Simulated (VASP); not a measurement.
# TaAl3 (I4/mmm) in VASP: a series of runs, part 3 of 3

VASP 6.6.1.

### Step 6. Single point, r2SCAN (biaxial strain in the a-b plane: +4.5 %)

Input file POSCAR:

```
TaAl3
1.0
    4.0086596084      0.0000000000      0.0000000000
    0.0000000000      4.0086596084      0.0000000000
    0.0000000000      0.0000000000      8.2745647736
Ta Al
2 6
Direct
    0.5000000000      0.5000000000      0.0000000000
    0.0000000000      0.0000000000      0.5000000000
    0.0000000000      0.0000000000      0.0000000000
    0.0000000000      0.5000000000      0.2500000000
    0.5000000000      0.0000000000      0.2500000000
    0.5000000000      0.5000000000      0.5000000000
    0.5000000000      0.0000000000      0.7500000000
    0.0000000000      0.5000000000      0.7500000000
```

Input file INCAR.step1:

```
ALGO = Normal
EDIFF = 1E-4
ENCUT = 520
GGA = PE
ISMEAR = 0
LASPH = True
LCHARG = False
LREAL = False
LWAVE = True
NBANDS = 30
NELM = 60
PREC = Accurate
SIGMA = 0.1
```

Input file INCAR.step2:

```
ALGO = Normal
EDIFF = 1E-6
ENCUT = 520
ISIF = 2
ISMEAR = 0
ISTART = 1
LASPH = True
LCHARG = False
LMIXTAU = True
LREAL = False
LWAVE = False
METAGGA = R2SCAN
NBANDS = 30
NELM = 60
PREC = Accurate
SIGMA = 0.1
```

Input file KPOINTS:

```
k-points
0
Gamma
  10 10 4
```

Potentials or basis: VASP PAW PBE potentials, release 64 (Ta_pv, Al).

Launch:

```bash
cat potpaw_PBE.64/Ta_pv/POTCAR potpaw_PBE.64/Al/POTCAR > POTCAR
cp INCAR.step1 INCAR
mpirun -np 1 vasp_std > vasp.out
cp INCAR.step2 INCAR
mpirun -np 1 vasp_std > vasp.out
```

OUTCAR:

```text
EDIFF = 1E-6
   ENCUT = 520
   ISIF = 2
   ISMEAR = 0
   ISTART = 1
   LASPH = True
   LREAL = False
   METAGGA = R2SCAN
   NELM = 60
   PREC = Accurate

 ion  position               nearest neighbor table
   1  0.500  0.500  0.000-   3 2.83   3 2.83   3 2.83   3 2.83   8 2.88   4 2.88   5 2.88   7 2.88
                             5 2.88   4 2.88   8 2.88   7 2.88
   2  0.000  0.000  0.500-   6 2.83   6 2.83   6 2.83   6 2.83   8 2.88   4 2.88   5 2.88   8 2.88
                             5 2.88   4 2.88   7 2.88   7 2.88
   3  0.000  0.000  0.000-   1 2.83   1 2.83   1 2.83   1 2.83   8 2.88   4 2.88   4 2.88   8 2.88
                             5 2.88   5 2.88   7 2.88   7 2.88
   4  0.000  0.500  0.250-   5 2.83   5 2.83   5 2.83   5 2.83   6 2.88   2 2.88   3 2.88   2 2.88
                             1 2.88   3 2.88   6 2.88   1 2.88
   5  0.500  0.000  0.250-   4 2.83   4 2.83   4 2.83   4 2.83   6 2.88   1 2.88   2 2.88   6 2.88
                             2 2.88   3 2.88   3 2.88   1 2.88
   6  0.500  0.500  0.500-   2 2.83   2 2.83   2 2.83   2 2.83   8 2.88   4 2.88   5 2.88   7 2.88
                             5 2.88   4 2.88   8 2.88   7 2.88
   7  0.500  0.000  0.750-   8 2.83   8 2.83   8 2.83   8 2.83   1 2.88   1 2.88   6 2.88   2 2.88
                             2 2.88   3 2.88   3 2.88   6 2.88
   8  0.000  0.500  0.750-   7 2.83   7 2.83   7 2.83   7 2.83   1 2.88   2 2.88   3 2.88   2 2.88
                             1 2.88   6 2.88   3 2.88   6 2.88

  LATTYP: Found a simple tetragonal cell.
 ALAT       =     4.0086596084
 C/A-ratio  =     2.0641724621

  Lattice vectors:

 A1 = (   4.0086596084,   0.0000000000,   0.0000000000)
 A2 = (   0.0000000000,   4.0086596084,   0.0000000000)
 A3 = (   0.0000000000,   0.0000000000,   8.2745647736)

Analysis of symmetry for initial positions (statically):
=====================================================================
 Subroutine PRICEL returns following result:

  LATTYP: Found a body centered tetragonal cell.
 ALAT       =     4.0086596084
[... 167 lines left out ...]
  volume/ion in A,a.u.               =      16.62       112.16
  Fermi-wavevector in a.u.,A,eV,Ry     =   1.096934  2.072904 16.371390  1.203263
  Thomas-Fermi vector in A             =   2.233285
   LORBIT       =      0    0 simple, 1 ext, 2 COOP (PROOUT), +10 PAW based schemes
   METAGGA = R2SCAN    functional components
   LHFCALC =     F    Hartree Fock is set to
   AEXX    =    0.0000 exact exchange contribution
   IVDW    =     0    specifies the selected vdW correction
   LEPSILON=     F    determine dielectric tensor
   LRPA    =     F    only Hartree local field effects (RPA)
 non-spin polarized calculation
 Gauss-broadening in eV      SIGMA  =   0.10
  energy-cutoff  :      520.00
  volume of cell :      132.97
 maximum number of plane-waves:      3615
 NGX is ok and might be reduce to    30
   NGX = 15   NGY = 15   NGZ = 31

 number of electron      40.0000000 magnetization

 Free energy of the ion-electron system (eV)
  ---------------------------------------------------
  ext. energy  EPLUGINS =         0.00000000
  ---------------------------------------------------
  free energy    TOTEN  =      -140.06589700 eV

  energy without entropy =     -140.05884574  energy(sigma->0) =     -140.06237137

 E-fermi :   7.4490     XC(G=0): -11.7175

 val. band max:        7.4463073542   @ k =   0.0000   0.0000   0.0000
 cond. band min:       7.4506076166   @ k =   0.1000   0.0000   0.0000
 fundamental gap:      0.0043002624
 Fermi energy:         7.4489739104

 k-point     1 :       0.0000    0.0000    0.0000
  band No.  band energies     occupation
      1     -28.1416      2.00000
      2     -28.1416      2.00000
      3     -28.1409      2.00000
      4     -28.1409      2.00000
      5     -27.9178      2.00000
      6     -27.9118      2.00000
[... 781 lines left out ...]
     29      12.2510      0.00000
     30      12.4361      0.00000

 [... further k-points ...]
[... 5 lines left out ...]
  --------------------------------------------------------------------------------------
  -------------------------------------------------------------------------------------
  Total      -10.1529167    -10.1529167      1.6784526      0.0000000      0.0000000     -0.0000000
  in kB     -122.3370169   -122.3370169     20.2244232      0.0000000      0.0000000     -0.0000000
  external PRESSURE =     -74.8165369 kB  Pullay stress =       0.0000000 kB

 VOLUME and BASIS-vectors are now :
 -----------------------------------------------------------------------------
  energy-cutoff  :      520.00
  volume of cell :      132.97
      direct lattice vectors                 reciprocal lattice vectors
     4.008659608  0.000000000  0.000000000     0.249459944  0.000000000  0.000000000
     0.000000000  4.008659608  0.000000000     0.000000000  0.249459944  0.000000000
     0.000000000  0.000000000  8.274564774     0.000000000  0.000000000  0.120852278

 POSITION                                       TOTAL-FORCE (eV/Angst)
 -----------------------------------------------------------------------------------
      2.00433      2.00433      0.00000        -0.000000     -0.000000      0.000000
      0.00000      0.00000      4.13728        -0.000000     -0.000000      0.000000
      0.00000      0.00000      0.00000        -0.000000     -0.000000      0.000000
      0.00000      2.00433      2.06864        -0.000000     -0.000000      0.000000
      2.00433      0.00000      2.06864        -0.000000     -0.000000      0.000000
      2.00433      2.00433      4.13728         0.000000      0.000000     -0.000000
      2.00433      0.00000      6.20592        -0.000000     -0.000000      0.000000
      0.00000      2.00433      6.20592        -0.000000     -0.000000     -0.000000
 -----------------------------------------------------------------------------------
    total drift:                                0.000000      0.000000      0.000000

  FREE ENERGIE OF THE ION-ELECTRON SYSTEM (eV)
  ---------------------------------------------------
  free  energy   TOTEN  =      -140.0658970003 eV

  energy  without entropy=     -140.0588457392  energy(sigma->0) =     -140.06237137
```

OUTCAR.step1:

```text
EDIFF = 1E-4
   ENCUT = 520
   GGA = PE
   ISMEAR = 0
[... 1060 lines left out ...]
      2.00433      0.00000      2.06864         0.000000      0.000000      0.000000
      2.00433      2.00433      4.13728         0.000000      0.000000     -0.000000
      2.00433      0.00000      6.20592         0.000000      0.000000      0.000000
      0.00000      2.00433      6.20592         0.000000      0.000000     -0.000000
 -----------------------------------------------------------------------------------
    total drift:                                0.000000      0.000000      0.000000

  FREE ENERGIE OF THE ION-ELECTRON SYSTEM (eV)
  ---------------------------------------------------
  free  energy   TOTEN  =       -48.2597726083 eV

  energy  without entropy=      -48.2521822523  energy(sigma->0) =      -48.25597743
```

Run time: 12 min. Hardware: 1 thread of Intel Xeon 6975P-C, shared host; peak memory 0.38 GiB.

Results:

```yaml
Free_energy: -140.0659 eV
Pressure: -7.5 GPa
Band_gap_on_the_k_mesh: zero (bands 20 and 21 overlap by 0.24 eV)
```

Levels at points of the mesh, in eV from the Fermi level:
| k point | band 16 | band 17 | band 18 | band 19 | band 20 | band 21 | band 22 | band 23 | band 24 | band 25 |
| --- | --- | --- | --- | --- | --- | --- | --- | --- | --- | --- |
| (0.00, 0.00, 0.00) | -1.83 | -1.83 | -1.23 | 0.00 | 0.00 | 0.06 | 0.35 | 0.92 | 0.92 | 1.56 |
| (0.50, 0.00, 0.00) | -1.69 | -1.22 | -1.22 | -0.87 | -0.87 | 1.52 | 1.52 | 2.07 | 2.07 | 2.41 |
| (0.50, 0.50, 0.00) | -3.40 | -3.28 | -3.28 | -1.86 | -1.86 | 1.11 | 1.11 | 2.03 | 2.03 | 3.07 |
| (0.00, 0.00, 0.50) | -2.21 | -0.54 | -0.54 | 0.20 | 0.20 | 0.57 | 0.57 | 0.57 | 0.57 | 1.36 |
| (0.50, 0.00, 0.50) | -2.44 | -0.98 | -0.98 | -0.41 | -0.41 | 1.34 | 1.34 | 1.55 | 1.55 | 2.16 |
| (0.50, 0.50, 0.50) | -2.65 | -2.65 | -2.65 | -1.28 | -1.28 | -0.05 | -0.05 | 1.72 | 1.72 | 2.03 |

Caveat: the cell differs from its parent crystal (biaxial strain in the a-b plane: +4.5 %); the stress differs along the axes, from -12 to 2 GPa; the PAW data sets were made with another functional, which shifts forces and pressure a little; spin-orbit coupling is left out, which moves the levels of the heavy elements.

### Step 7. The runs side by side

| cell | k mesh | gap on the mesh (eV) | pressure (GPa) |
| --- | --- | --- | --- |
| a = 5.094 Å, angles 135.3, 135.3, 65.1°, 4 atoms, atomic positions A | 16 × 16 × 16 | none | -4.2 |
| a = 3.894, b = 3.894, c = 8.455 Å, 8 atoms, atomic positions B | 10 × 10 × 4 | none | -3.4 |
| a = 3.951, b = 3.951, c = 8.351 Å, 8 atoms, atomic positions B | 10 × 10 × 4 | none | -5.4 |
| a = 3.951, b = 3.951, c = 8.402 Å, 8 atoms, atomic positions B | 10 × 10 × 4 | none | -6.2 |
| a = 4.009, b = 4.009, c = 8.275 Å, 8 atoms, atomic positions B | 10 × 10 × 4 | none | -7.5 |

Alike in all rows: task single point; level r2SCAN; potentials or basis VASP PAW PBE potentials, release 64 (Ta_pv, Al); no spin polarisation; cutoff (eV) 520; smearing gaussian 0.1 eV.

Caveats: the PAW data sets were made with another functional, which shifts forces and pressure a little; spin-orbit coupling is left out, which moves the levels of the heavy elements; the cell stands under tension (at least some runs); the stress differs along the axes, from -9 to 1 GPa (at least some runs); the stress differs along the axes, from -9 to -0 GPa (at least some runs); the stress differs along the axes, from -12 to 2 GPa (at least some runs).

Total energies depend on the potentials used, so only differences within one code and one set of settings carry meaning.
